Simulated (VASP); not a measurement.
# Y4As5 in VASP: reference runs

How does Y4As5 come out in PBE? The cell is run as given.

Everything below comes from runs of VASP 6.6.1. Logs are shortened: lines on timing, memory, paths and dates and some standing lists are left out, and cuts for length are marked.

## Step 1: The cell of the first run

The cell holds a slab with vacuum, 9 atoms: a = 4.091 Å, b = 4.091 Å, c = 28.362 Å, α = 90.00°, β = 90.00°, γ = 120.00°.

## Step 2: Single point, PBE (the (1 1 1) slab of YAs, cut from the database cell, not relaxed)

File INCAR:

```
SYSTEM = Y4As5
PREC = Accurate
ENCUT = 520
EDIFF = 1E-7
ISMEAR = -1
SIGMA = 0.05
LREAL = .False.
LASPH = .True.
NELM = 60
ALGO = Normal
ISIF = 2
LWAVE = .False.
LCHARG = .False.
LDIPOL = .True.
IDIPOL = 3
DIPOL = 0.5 0.5 0.500
GGA = PE
NBANDS = 44
```

File KPOINTS:

```
Automatic mesh
0
Gamma
  8 8 1
  0 0 0
```

File POSCAR:

```
Y4As5
1.0
    4.0913198359      0.0000000000      0.0000000000
   -2.0456599180      3.5431869129      0.0000000000
    0.0000000000      0.0000000000     28.3621946301
As Y
5 4
Direct
    0.3333333333      0.6666666667      0.2644365183
    0.0000000000      0.0000000000      0.3822182592
    0.6666666667      0.3333333333      0.5000000000
    0.3333333333      0.6666666667      0.6177817408
    0.0000000000      0.0000000000      0.7355634817
    0.6666666667      0.3333333333      0.3233273887
    0.3333333333      0.6666666667      0.4411091296
    0.0000000000      0.0000000000      0.5588908704
    0.6666666667      0.3333333333      0.6766726113
```

Potentials or basis: VASP PAW PBE potentials, release 64 (As, Y_sv).

Started as:

```console
$ cat potpaw_PBE.64/As/POTCAR potpaw_PBE.64/Y_sv/POTCAR > POTCAR
$ mpirun -np 1 vasp_std > vasp.out
```

OUTCAR:

```text
SYSTEM = Y4As5
   PREC = Accurate
   ENCUT = 520
   EDIFF = 1E-7
   ISMEAR = -1
   LREAL = .False.
   LASPH = .True.
   NELM = 60
   ISIF = 2
   GGA = PE

 ion  position               nearest neighbor table
   1  0.333  0.667  0.264-   6 2.89   6 2.89   6 2.89
   2  0.000  0.000  0.382-   7 2.89   7 2.89   7 2.89   6 2.89   6 2.89   6 2.89
   3  0.667  0.333  0.500-   7 2.89   7 2.89   8 2.89   8 2.89   8 2.89   7 2.89
   4  0.333  0.667  0.618-   8 2.89   8 2.89   8 2.89   9 2.89   9 2.89   9 2.89
   5  0.000  0.000  0.736-   9 2.89   9 2.89   9 2.89
   6  0.667  0.333  0.323-   1 2.89   1 2.89   1 2.89   2 2.89   2 2.89   2 2.89   7 4.09   7 4.09
                             7 4.09
   7  0.333  0.667  0.441-   3 2.89   3 2.89   2 2.89   2 2.89   2 2.89   3 2.89   8 4.09   8 4.09
                             8 4.09   6 4.09   6 4.09   6 4.09
   8  0.000  0.000  0.559-   3 2.89   4 2.89   3 2.89   4 2.89   3 2.89   4 2.89   7 4.09   7 4.09
                             7 4.09   9 4.09   9 4.09   9 4.09
   9  0.667  0.333  0.677-   5 2.89   5 2.89   5 2.89   4 2.89   4 2.89   4 2.89   8 4.09   8 4.09
                             8 4.09

  LATTYP: Found a hexagonal cell.
 ALAT       =     4.0913198359
 C/A-ratio  =     6.9322848782

  Lattice vectors:

 A1 = (   4.0913198359,   0.0000000000,   0.0000000000)
 A2 = (  -2.0456599180,   3.5431869129,   0.0000000000)
 A3 = (   0.0000000000,   0.0000000000,  28.3621946301)

Analysis of symmetry for initial positions (statically):
=====================================================================
 Subroutine PRICEL returns:
 Original cell was already a primitive cell.

 Routine SETGRP: Setting up the symmetry group for a
 hexagonal supercell.

 Subroutine GETGRP returns: Found 12 space group operations
 (whereof  6 operations were pure point group operations)
 out of a pool of 24 trial point group operations.

The static configuration has the point symmetry C_3v.
 The point group associated with its full space group is D_3d.

Analysis of symmetry for dynamics (positions and initial velocities):
=====================================================================
 Subroutine PRICEL returns:
 Original cell was already a primitive cell.

 Routine SETGRP: Setting up the symmetry group for a
 hexagonal supercell.

 Subroutine GETGRP returns: Found 12 space group operations
 (whereof  6 operations were pure point group operations)
 out of a pool of 24 trial point group operations.

The dynamic configuration has the point symmetry C_3v.
 The point group associated with its full space group is D_3d.
[... 113 lines left out ...]
   ISMEAR =    -1;   SIGMA  =   0.05  broadening in eV -4-tet -1-fermi 0-gaus
   EFERMI_NEDOS =   21; number of points for ismear=-14 and -15
   IALGO  =     38    algorithm
   IMIX   =      4    mixing-type and parameters
     AMIX     =   0.40;   BMIX     =  1.00
     AMIX_MAG =   1.60;   BMIX_MAG =  1.00
  volume/ion in A,a.u.               =      45.68       308.28
  Fermi-wavevector in a.u.,A,eV,Ry     =   0.903009  1.706440 11.094534  0.815425
  Thomas-Fermi vector in A             =   2.026282
   LORBIT       =      0    0 simple, 1 ext, 2 COOP (PROOUT), +10 PAW based schemes
   GGA     = PE    functional components
   LHFCALC =     F    Hartree Fock is set to
   AEXX    =    0.0000 exact exchange contribution
   IVDW    =     0    specifies the selected vdW correction
   LEPSILON=     F    determine dielectric tensor
   LRPA    =     F    only Hartree local field effects (RPA)
 non-spin polarized calculation
  energy-cutoff  :      520.00
  volume of cell :      411.15
 maximum number of plane-waves:     11139
   NGX = 15   NGY = 15   NGZ =105

 dipolmoment           0.000000      0.000000      0.000000 electrons x Angstroem

 number of electron      68.9999993 magnetization

 dipolmoment           0.000000      0.000000     -0.000000 electrons x Angstroem

 Free energy of the ion-electron system (eV)
  ---------------------------------------------------
  ext. energy  EPLUGINS =         0.00000000
  ---------------------------------------------------
  free energy    TOTEN  =       -57.97367538 eV

  energy without entropy =      -57.89949046  energy(sigma->0) =      -57.93658292

 E-fermi :  -0.8221     XC(G=0):  -5.8749

 val. band max:       -0.8767002674   @ k =   0.2500   0.1250   0.0000
 cond. band min:      -0.8198351720   @ k =   0.1250   0.1250   0.0000
 fundamental gap:      0.0568650955
 Fermi energy:        -0.8221399845

 k-point     1 :       0.0000    0.0000    0.0000
  band No.  band energies     occupation
      1     -43.0800      2.00000
      2     -43.0734      2.00000
      3     -42.6883      2.00000
      4     -42.6883      2.00000
      5     -23.2000      2.00000
      6     -23.0936      2.00000
[... 459 lines left out ...]
     43       2.8834      0.00000
     44       3.2536      0.00000

------------------------ aborting loop because EDIFF is reached ----------------------------------------

 vacuum level on the upper side and lower side of the slab       (xc-potential included)        -0.069        -0.069

  FORCE on cell =-STRESS in cart. coord.  units (eV):
  Direction    XX          YY          ZZ          XY          YZ          ZX
  --------------------------------------------------------------------------------------
  -------------------------------------------------------------------------------------
  Total       -0.4379341     -0.4379341      2.4662516      0.0000000      0.0000000     -0.0000000
  in kB       -1.7065617     -1.7065617      9.6106030      0.0000000      0.0000000     -0.0000000
  external PRESSURE =       2.0658265 kB  Pullay stress =       0.0000000 kB

 VOLUME and BASIS-vectors are now :
 -----------------------------------------------------------------------------
  energy-cutoff  :      520.00
  volume of cell :      411.15
      direct lattice vectors                 reciprocal lattice vectors
     4.091319836  0.000000000  0.000000000     0.244419904  0.141115897  0.000000000
    -2.045659918  3.543186913  0.000000000     0.000000000  0.282231794  0.000000000
     0.000000000  0.000000000 28.362194630     0.000000000  0.000000000  0.035258202

 POSITION                                       TOTAL-FORCE (eV/Angst)
 -----------------------------------------------------------------------------------
     -0.00000      2.36212      7.50000        -0.000000      0.000000     -0.213499
      0.00000      0.00000     10.84055        -0.000000     -0.000000      0.065773
      2.04566      1.18106     14.18110        -0.000000     -0.000000      0.000000
     -0.00000      2.36212     17.52165        -0.000000      0.000000     -0.065773
      0.00000      0.00000     20.86219         0.000000     -0.000000      0.213499
      2.04566      1.18106      9.17027        -0.000000     -0.000000     -0.024031
     -0.00000      2.36212     12.51082         0.000000      0.000000      0.054995
      0.00000      0.00000     15.85137        -0.000000     -0.000000     -0.054995
      2.04566      1.18106     19.19192         0.000000      0.000000      0.024031
 -----------------------------------------------------------------------------------
    total drift:                               -0.000000      0.000000      0.000000

  FREE ENERGIE OF THE ION-ELECTRON SYSTEM (eV)
  ---------------------------------------------------
  free  energy   TOTEN  =       -57.9736753755 eV

  energy  without entropy=      -57.8994904596  energy(sigma->0) =      -57.93658292

 vacuum level on the upper side and lower side of the slab         5.117         5.117
```

It took 6.9 min on 1 thread of AMD EPYC 7R13 (Zen 3), shared host; peak memory 0.52 GiB.

Results:

| Item | Value |
| --- | --- |
| Free energy | -57.9737 eV |
| Largest force | 0.213 eV/Å |
| Band gap on the k mesh | none (metal or under the smearing width) |

Forces in eV/Å, atoms in the order of the input:
```
As   0.000  0.000 -0.213
As   0.000  0.000  0.066
As   0.000  0.000  0.000
As   0.000  0.000 -0.066
As   0.000  0.000  0.213
Y    0.000  0.000 -0.024
Y    0.000  0.000  0.055
Y    0.000  0.000 -0.055
Y    0.000  0.000  0.024
```
